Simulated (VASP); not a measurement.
## A VASP study of B2O3 (PBEsol + D3(BJ)): structure first, properties next

Wanted: the relaxed cell of B2O3 and its properties. The steps: full relaxation (PBEsol + D3(BJ)), second relaxation, single point with fields (PBEsol + D3(BJ)), bands along the symmetry lines (PBEsol + D3(BJ)), total and projected DOS (PBEsol + D3(BJ)), zone-centre phonons (PBEsol + D3(BJ)), volume scan with PBEsol + D3(BJ), fit for PBEsol + D3(BJ) and response to an electric field (PBEsol + D3(BJ)). The start is a cell from a database of measured crystal structures.

Method: PBEsol with D3(BJ); plane waves and PAW (B, O), in VASP 6.6.1.

**1. The structure**

Before any relaxation, the start is as follows. The structure is trigonal, space group P3_121 (No. 152). The conventional cell has a = 4.336 Å, b = 4.336 Å, c = 8.340 Å, α = 90.00°, β = 90.00°, γ = 120.00°. Nearest to B lie 3 O at 1.36 to 1.38 Å. Nearest to O lie 2 B at 1.37 to 1.38 Å. O has 2 B at 1.36 Å nearest. Farther neighbours and most contacts between anions are not listed.

Coordinates:

```cif
data_structure
_symmetry_space_group_name_H-M 'P3_121'
_symmetry_Int_Tables_number 152
_cell_length_a 4.3358
_cell_length_b 4.3358
_cell_length_c 8.3397
_cell_angle_alpha 90.000
_cell_angle_beta 90.000
_cell_angle_gamma 120.000
_cell_volume 135.77
loop_
_atom_site_label
_atom_site_type_symbol
_atom_site_symmetry_multiplicity
_atom_site_Wyckoff_symbol
_atom_site_fract_x
_atom_site_fract_y
_atom_site_fract_z
_atom_site_occupancy
B1 B 6 c 0.39540 0.22990 0.22440 1
O1 O 6 c 0.60090 0.14770 0.12820 1
O2 O 3 a 0.16070 0.00000 0.33333 1
```

**2. Full relaxation (PBEsol + D3(BJ))**

The start need not lie at this functional's minimum. ISIF = 3 frees volume, shape and positions, and EDIFFG sets the threshold on forces and stress at which the search stops. PBEsol restores the gradient expansion of exchange and is tuned for the cells of solids. A dispersion term adds the long-range attraction that semilocal functionals lack. D3 with Becke-Johnson damping keeps a finite attraction at short range.

INCAR

```
SYSTEM = B2O3
PREC = Accurate
ENCUT = 520
EDIFF = 1E-06
NELM = 100
ISMEAR = 0
SIGMA = 0.05
LREAL = .FALSE.
ALGO = Normal
GGA = PS
IVDW = 12
NBANDS = 51
LORBIT = 11
LWAVE = .FALSE.
LCHARG = .FALSE.
KPAR = 8
IBRION = 2
NSW = 60
ISIF = 3
EDIFFG = -0.01
```

POSCAR

```
B2O3
1.0
    4.3358000000      0.0000000000      0.0000000000
   -2.1679000000      3.7549129457      0.0000000000
    0.0000000000      0.0000000000      8.3397000000
B O
6 9
Direct
    0.3954000000      0.2299000000      0.2244000000
    0.7701000000      0.1655000000      0.5577333333
    0.8345000000      0.6046000000      0.8910666667
    0.2299000000      0.3954000000      0.7756000000
    0.1655000000      0.7701000000      0.4422666667
    0.6046000000      0.8345000000      0.1089333333
    0.6009000000      0.1477000000      0.1282000000
    0.8523000000      0.4532000000      0.4615333333
    0.5468000000      0.3991000000      0.7948666667
    0.1477000000      0.6009000000      0.8718000000
    0.4532000000      0.8523000000      0.5384666667
    0.3991000000      0.5468000000      0.2051333333
    0.1607000000      0.0000000000      0.3333333333
    0.0000000000      0.1607000000      0.6666666667
    0.8393000000      0.8393000000      0.0000000000
```

KPOINTS

```
Automatic mesh
0
Gamma
6 6 3
0 0 0
```

Potentials, in the order of the species: B and O (PBE family, release 64).

The run is started by

```
> mpirun -np 8 vasp_std
```

Log:

```text
[banner, memory and clock lines left out]
running    8 mpi-ranks, on    1 nodes
 distrk:  each k-point on    1 cores,    8 groups
 distr:  one band on    1 cores,    1 groups

 POSCAR found type information on POSCAR B O
 POSCAR found :  2 types and      15 ions
|                                                                             |
|           W    W    AA    RRRRR   N    N  II  N    N   GGGG   !!!           |
|           W    W   A  A   R    R  NN   N  II  NN   N  G    G  !!!           |
|           W    W  A    A  R    R  N N  N  II  N N  N  G       !!!           |
|           W WW W  AAAAAA  RRRRR   N  N N  II  N  N N  G  GGG   !            |
|           WW  WW  A    A  R   R   N   NN  II  N   NN  G    G                |
|           W    W  A    A  R    R  N    N  II  N    N   GGGG   !!!           |
|                                                                             |
|     For optimal performance we recommend to set                             |
|       NCORE = 2 up to number-of-cores-per-socket                            |
|     NCORE specifies how many cores store one orbital (NPAR=cpu/NCORE).      |
|     This setting can greatly improve the performance of VASP for DFT.       |
|     The default, NCORE=1 might be grossly inefficient on modern             |
|     multi-core architectures or massively parallel machines. Do your        |
|     Unfortunately you need to use the default for GW and RPA                |
|     calculations (for HF NCORE is supported but not extensively tested      |
|     yet).                                                                   |
|                                                                             |

|                                                                             |
|               ----> ADVICE to this user running VASP <----                  |
|                                                                             |
|     You enforced a specific xc type in the INCAR file but a different       |
|     [... a line on the potential file left out ...]
|     I HOPE YOU KNOW WHAT YOU ARE DOING!                                     |
|                                                                             |

 LDA part: xc-table for (Slater+PW92), standard interpolation
 POSCAR, INCAR and KPOINTS ok, starting setup
 FFT: planning ... GRIDC
 FFT: planning ... GRID_SOFT
 FFT: planning ... GRID
 WAVECAR not read
 entering main loop
       N       E                     dE             d eps       ncg     rms          rms(c)
DAV:   1     0.376385684916E+03    0.37639E+03   -0.39887E+04  1734   0.135E+03
DAV:   2    -0.110899414163E+03   -0.48729E+03   -0.47503E+03  2060   0.323E+02
DAV:   3    -0.134580470838E+03   -0.23681E+02   -0.23544E+02  2124   0.724E+01
DAV:   4    -0.134825264206E+03   -0.24479E+00   -0.24455E+00  2196   0.798E+00
DAV:   5    -0.134827843067E+03   -0.25789E-02   -0.25780E-02  2137   0.797E-01    0.209E+01
DAV:   6    -0.125614767665E+03    0.92131E+01   -0.29176E+01  1982   0.245E+01    0.807E+00
DAV:   7    -0.125274606942E+03    0.34016E+00   -0.75212E-01  2108   0.398E+00    0.475E+00
DAV:   8    -0.125156636638E+03    0.11797E+00   -0.38652E-01  2180   0.301E+00    0.489E-01
DAV:   9    -0.125153178155E+03    0.34585E-02   -0.21390E-02  2036   0.731E-01    0.203E-01
DAV:  10    -0.125153864457E+03   -0.68630E-03   -0.32046E-03  2228   0.259E-01    0.664E-02
DAV:  11    -0.125154035321E+03   -0.17086E-03   -0.22917E-04  2220   0.858E-02    0.214E-02
DAV:  12    -0.125154068056E+03   -0.32734E-04   -0.41272E-05  1972   0.335E-02    0.975E-03
DAV:  13    -0.125154072790E+03   -0.47346E-05   -0.97792E-06  2116   0.230E-02    0.384E-03
DAV:  14    -0.125154073089E+03   -0.29900E-06   -0.21067E-06  1420   0.945E-03
   1 F= -.12628936E+03 E0= -.12628936E+03  d E =-.126289E+03
 curvature:   0.00 expect dE= 0.000E+00 dE for cont linesearch  0.000E+00
 trial: gam= 0.00000 g(F)=  0.691E-01 g(S)=  0.206E-01 ort = 0.000E+00 (trialstep = 0.100E+01)
 search vector abs. value=  0.896E-01
 bond charge predicted
       N       E                     dE             d eps       ncg     rms          rms(c)
DAV:   1    -0.125189638060E+03   -0.35565E-01   -0.10872E+01  1748   0.170E+01    0.181E+00
DAV:   2    -0.125149711924E+03    0.39926E-01   -0.33763E-01  2220   0.291E+00    0.710E-01
DAV:   3    -0.125143969286E+03    0.57426E-02   -0.27898E-02  2044   0.894E-01    0.256E-01
DAV:   4    -0.125142929417E+03    0.10399E-02   -0.36261E-03  2068   0.346E-01    0.142E-01
DAV:   5    -0.125142685436E+03    0.24398E-03   -0.82915E-04  2140   0.155E-01    0.297E-02
DAV:   6    -0.125142686827E+03   -0.13913E-05   -0.89117E-05  2028   0.470E-02    0.206E-02
DAV:   7    -0.125142687246E+03   -0.41900E-06   -0.20792E-05  2132   0.248E-02    0.831E-03
DAV:   8    -0.125142686428E+03    0.81820E-06   -0.15275E-06  1404   0.928E-03
   2 F= -.12626208E+03 E0= -.12626208E+03  d E =0.272831E-01
[... from here on, the cycles between the ionic steps are left out ...]
   3 F= -.12630613E+03 E0= -.12630613E+03  d E =-.167675E-01
   4 F= -.12631076E+03 E0= -.12631076E+03  d E =-.462644E-02
   5 F= -.12631077E+03 E0= -.12631077E+03  d E =-.463753E-02
   6 F= -.12631448E+03 E0= -.12631448E+03  d E =-.371585E-02
   7 F= -.12631558E+03 E0= -.12631558E+03  d E =-.481051E-02
   8 F= -.12631777E+03 E0= -.12631777E+03  d E =-.219237E-02
   9 F= -.12632007E+03 E0= -.12632007E+03  d E =-.448813E-02
  10 F= -.12631806E+03 E0= -.12631806E+03  d E =-.248194E-02
  11 F= -.12632039E+03 E0= -.12632039E+03  d E =-.480959E-02
  12 F= -.12632092E+03 E0= -.12632092E+03  d E =-.531052E-03
  13 F= -.12632246E+03 E0= -.12632246E+03  d E =-.207441E-02
  14 F= -.12632521E+03 E0= -.12632521E+03  d E =-.482352E-02
  15 F= -.12632936E+03 E0= -.12632936E+03  d E =-.897704E-02
  16 F= -.12633213E+03 E0= -.12633213E+03  d E =-.117429E-01
  17 F= -.12633220E+03 E0= -.12633220E+03  d E =-.118118E-01
  18 F= -.12633272E+03 E0= -.12633272E+03  d E =-.518706E-03
  19 F= -.12633288E+03 E0= -.12633288E+03  d E =-.676341E-03
  20 F= -.12633306E+03 E0= -.12633306E+03  d E =-.188436E-03
  21 F= -.12633328E+03 E0= -.12633328E+03  d E =-.399893E-03
  22 F= -.12633335E+03 E0= -.12633335E+03  d E =-.785423E-04
  23 F= -.12633337E+03 E0= -.12633337E+03  d E =-.948057E-04
  24 F= -.12633345E+03 E0= -.12633345E+03  d E =-.779549E-04
  25 F= -.12633361E+03 E0= -.12633361E+03  d E =-.235856E-03
  26 F= -.12633358E+03 E0= -.12633358E+03  d E =-.207101E-03
  27 F= -.12633365E+03 E0= -.12633365E+03  d E =-.280014E-03
  28 F= -.12633371E+03 E0= -.12633371E+03  d E =-.634655E-04
  29 F= -.12633376E+03 E0= -.12633376E+03  d E =-.109533E-03
 curvature:  -1.49 expect dE=-0.130E-03 dE for cont linesearch -0.268E-09
 trial: gam= 0.19609 g(F)=  0.644E-04 g(S)=  0.232E-04 ort =-0.579E-06 (trialstep = 0.286E+00)
 search vector abs. value=  0.159E-03
 bond charge predicted
       N       E                     dE             d eps       ncg     rms          rms(c)
DAV:   1    -0.125171689381E+03    0.13354E-03   -0.20639E-03  1740   0.231E-01    0.241E-02
DAV:   2    -0.125171682633E+03    0.67484E-05   -0.57374E-05  2116   0.369E-02    0.716E-03
DAV:   3    -0.125171681855E+03    0.77792E-06   -0.22498E-06  1556   0.765E-03
  30 F= -.12633378E+03 E0= -.12633378E+03  d E =-.231702E-04
 ZBRENT: can't locate minimum, use default step
 trial-energy change:   -0.000023  1 .order   -0.000023   -0.000025   -0.000022
 step:   1.1450(harm=  2.0424)  dis= 0.00083  next Energy=  -126.333850 (dE=-0.894E-04)
 reached required accuracy - stopping structural energy minimisation
```

The job ended after 2.4 min (8 MPI ranks of Intel Xeon 6975P-C (Granite Rapids), shared host; peak memory 2.9 GiB; 19 min of CPU time).

The logs omit lines about the potential files and the build; timing stands in the text.

OUTCAR, selected parts (step 2):

```text
ion  position               nearest neighbor table
   1  0.395  0.230  0.224-  13 1.36   7 1.37  12 1.38
   2  0.770  0.166  0.558-  14 1.36   8 1.37  11 1.38
   3  0.834  0.605  0.891-  15 1.36   9 1.37  10 1.38
   4  0.230  0.395  0.776-  14 1.36  10 1.37   9 1.38
   5  0.166  0.770  0.442-  13 1.36  11 1.37   8 1.38
   6  0.605  0.834  0.109-  15 1.36  12 1.37   7 1.38
   7  0.601  0.148  0.128-   1 1.37   6 1.38
   8  0.852  0.453  0.462-   2 1.37   5 1.38
   9  0.547  0.399  0.795-   3 1.37   4 1.38
  10  0.148  0.601  0.872-   4 1.37   3 1.38
  11  0.453  0.852  0.538-   5 1.37   2 1.38
  12  0.399  0.547  0.205-   6 1.37   1 1.38
  13  0.161  0.000  0.333-   1 1.36   5 1.36
  14  0.000  0.161  0.667-   4 1.36   2 1.36
  15  0.839  0.839  0.000-   3 1.36   6 1.36

  LATTYP: Found a hexagonal cell.
 ALAT       =     4.3358000000
 C/A-ratio  =     1.9234512662

 Subroutine GETGRP returns: Found  6 space group operations
 (whereof  2 operations were pure point group operations)

The static configuration has the point symmetry C_2 .
 The point group associated with its full space group is D_3 .

 Found     17 irreducible k-points:

   k-points           NKPTS =     17   k-points in BZ     NKDIM =     17   number of bands    NBANDS=     51

   dimension x,y,z NGX =    32 NGY =   32 NGZ =   64
   dimension x,y,z NGXF=    64 NGYF=   64 NGZF=  128

   ENCUT  =  520.0 eV  38.22 Ry    6.18 a.u.   8.06  8.06 15.51*2*pi/ulx,y,z

   NELECT =      72.0000    total number of electrons

 k-points in reciprocal lattice and weights: Automatic mesh
   0.00000000  0.00000000  0.00000000       0.009
   0.16666667  0.00000000  0.00000000       0.056
   0.33333333  0.00000000  0.00000000       0.056
   0.50000000  0.00000000  0.00000000       0.028
   0.16666667  0.16666667  0.00000000       0.056
   0.33333333  0.16666667  0.00000000       0.111
   0.33333333  0.33333333  0.00000000       0.019
   0.00000000  0.00000000  0.33333333       0.019
   0.16666667  0.00000000  0.33333333       0.056
[...]
-0.16666667  0.50000000  0.33333333       0.111
   0.33333333  0.33333333  0.33333333       0.037

 Edisp (eV)   -1.16194

 average (electrostatic) potential at core
       1 -30.9586       2 -30.9586       3 -30.9586       4 -30.9586       5 -30.9586
       6 -30.9586       7 -73.1329       8 -73.1329       9 -73.1329      10 -73.1329
      11 -73.1329      12 -73.1329      13 -73.1104      14 -73.1104      15 -73.1104

 E-fermi :   0.5621

 k-point     1 :       0.0000    0.0000    0.0000
  band No.  band energies     occupation
    ...
     32      -0.4365      2.00000
     33      -0.2407      2.00000
     34      -0.2407      2.00000
     35       0.0618      2.00000
     36       0.0675      2.00000
     37       6.8445      0.00000
     38       7.0516      0.00000
     39       7.0516      0.00000
     40       7.8428      0.00000
     41      10.2057      0.00000
    ...

 k-point     2 :       0.1667    0.0000    0.0000
  band No.  band energies     occupation
    ...
     32      -0.3848      2.00000
     33      -0.2941      2.00000
     34      -0.2704      2.00000
     35       0.1051      2.00000
     36       0.1370      2.00000
     37       6.9184      0.00000
     38       7.2457      0.00000
     39       7.3838      0.00000
     40       8.3304      0.00000
     41       9.9803      0.00000
    ...

 k-point     3 :       0.3333    0.0000    0.0000
  band No.  band energies     occupation
    ...
     32      -0.1717      2.00000
     33      -0.0692      2.00000
     34      -0.0012      2.00000
     35       0.1822      2.00000
     36       0.2534      2.00000
     37       7.0253      0.00000
     38       7.7865      0.00000
     39       8.0962      0.00000
     40       9.3575      0.00000
     41       9.5551      0.00000
    ...

 Edisp (eV)   -1.16210

  Total       0.01570     0.01570    -0.07638    -0.00000     0.00000     0.00000
  in kB       0.18979     0.18979    -0.92303    -0.00000     0.00000     0.00000
  external pressure =       -0.18 kB  Pullay stress =        0.00 kB

  energy-cutoff  :      520.00
  volume of cell :      132.58
      direct lattice vectors                 reciprocal lattice vectors
     4.325555114 -0.000000000  0.000000000     0.231184200  0.133474260  0.000000000
    -2.162777557  3.746040615  0.000000000     0.000000000  0.266948521  0.000000000
     0.000000000 -0.000000000  8.181869414    -0.000000000 -0.000000000  0.122221457

 POSITION                                       TOTAL-FORCE (eV/Angst)
 -----------------------------------------------------------------------------------
      1.19586      0.89791      1.85057        -0.005937     -0.004451     -0.005709
      2.95002      0.58669      4.57786         0.006823     -0.002916     -0.005709
      2.34246      2.26145      7.30515        -0.000886      0.007367     -0.005709
      0.17968      1.48459      6.33130        -0.000886     -0.007367      0.005709
     -0.96692      2.84813      3.60401        -0.005937      0.004451      0.005709
      0.78724      3.15935      0.87672         0.006823      0.002916      0.005709
      2.25659      0.59416      1.02853        -0.000934      0.004419     -0.004347
      2.68270      1.65718      3.75582        -0.003360     -0.003019     -0.004347
      1.54905      1.49470      6.48311         0.004294     -0.001401     -0.004347
     -0.61373      2.25134      7.15334         0.004294      0.001401      0.004347
      0.09381      3.15188      4.42605        -0.000934     -0.004419      0.004347
      0.51992      2.08886      1.69876        -0.003360      0.003019      0.004347
      0.65076     -0.00000      2.72729        -0.008681     -0.000000     -0.000000
     -0.32538      0.56358      5.45458         0.004340     -0.007518     -0.000000
      1.83740      3.18247      0.00000         0.004340      0.007518      0.000000
 -----------------------------------------------------------------------------------
    total drift:                               -0.000004     -0.000003      0.000002

  FREE ENERGIE OF THE ION-ELECTRON SYSTEM (eV)
  ---------------------------------------------------
  free  energy   TOTEN  =      -126.3337835104 eV

  energy  without entropy=     -126.3337835104  energy(sigma->0) =     -126.33378351

 reached required accuracy - stopping structural energy minimisation

 total charge
# of ion       s       p       d       tot
------------------------------------------
    1        0.722   1.418   0.000   2.140
    2        0.722   1.418   0.000   2.140
    3        0.722   1.418   0.000   2.140
    4        0.722   1.418   0.000   2.140
    5        0.722   1.418   0.000   2.140
    6        0.722   1.418   0.000   2.140
    7        1.549   3.694   0.000   5.243
    8        1.549   3.694   0.000   5.243
    9        1.549   3.694   0.000   5.243
   10        1.549   3.694   0.000   5.243
   11        1.549   3.694   0.000   5.243
   12        1.549   3.694   0.000   5.243
   13        1.548   3.712   0.000   5.260
   14        1.548   3.712   0.000   5.260
   15        1.548   3.712   0.000   5.260
--------------------------------------------------
tot         18.269  41.806   0.000  60.075

[... 3 further parts left out ...]
```

CONTCAR:

```
B2O3
   1.00000000000000
     4.3255551144676252   -0.0000000000000000    0.0000000000000000
    -2.1627775572338126    3.7460406145703042    0.0000000000000000
     0.0000000000000000   -0.0000000000000000    8.1818694139529278
  B               O
     6     9
Direct
     0.3963102902531181    0.2396948249864458    0.2261794202806691
     0.7603051750135541    0.1566154652666723    0.5595127535806661
     0.8433845347333280    0.6036897097468821    0.8928460869806649
     0.2396948249864460    0.3963102902531180    0.7738205797193309
     0.1566154652666724    0.7603051750135543    0.4404872464193338
     0.6036897097468819    0.8433845347333278    0.1071539130193349
     0.6009926312280309    0.1586110920711091    0.1257087707707572
     0.8413889079288909    0.4423815391569221    0.4590421040707544
     0.5576184608430781    0.3990073687719689    0.7923754374707599
     0.1586110920711092    0.6009926312280310    0.8742912292292431
     0.4423815391569222    0.8413889079288909    0.5409578959292460
     0.3990073687719689    0.5576184608430781    0.2076245625292398
     0.1504456448516364    0.0000000000000000    0.3333333332999970
     0.0000000000000001    0.1504456448516366    0.6666666667000030
     0.8495543551483634    0.8495543551483633    0.0000000000000000
```

The gap is read on the k-mesh alone, so it is an upper bound where the band edges lie off the mesh. The PAW data sets were made with PBE, which is usual practice but a small mismatch for other functionals. The run keeps the 6 symmetry operations of its start, so it cannot find a distortion of lower symmetry.

[end of part 1 of 7]

[Lines on the potential files, build, host, timing and source positions are cut from VASP's logs without a mark.]

[Logs are printed without paths, hosts, clocks, repeated set-up lines and the standing remarks that a program may print on its own settings, such as how far it seeks lower states.]

[Hosts, paths, dates, database ids (printed as entryN), source tags and the programs' standing remarks are cut or masked in the printed files.]

[A measured line is paired with the nearest computed mode of its activity, which favours agreement.]

[In band tables of VASP the shares of atoms and orbitals are scaled to a sum of 1 inside the atoms' spheres.]
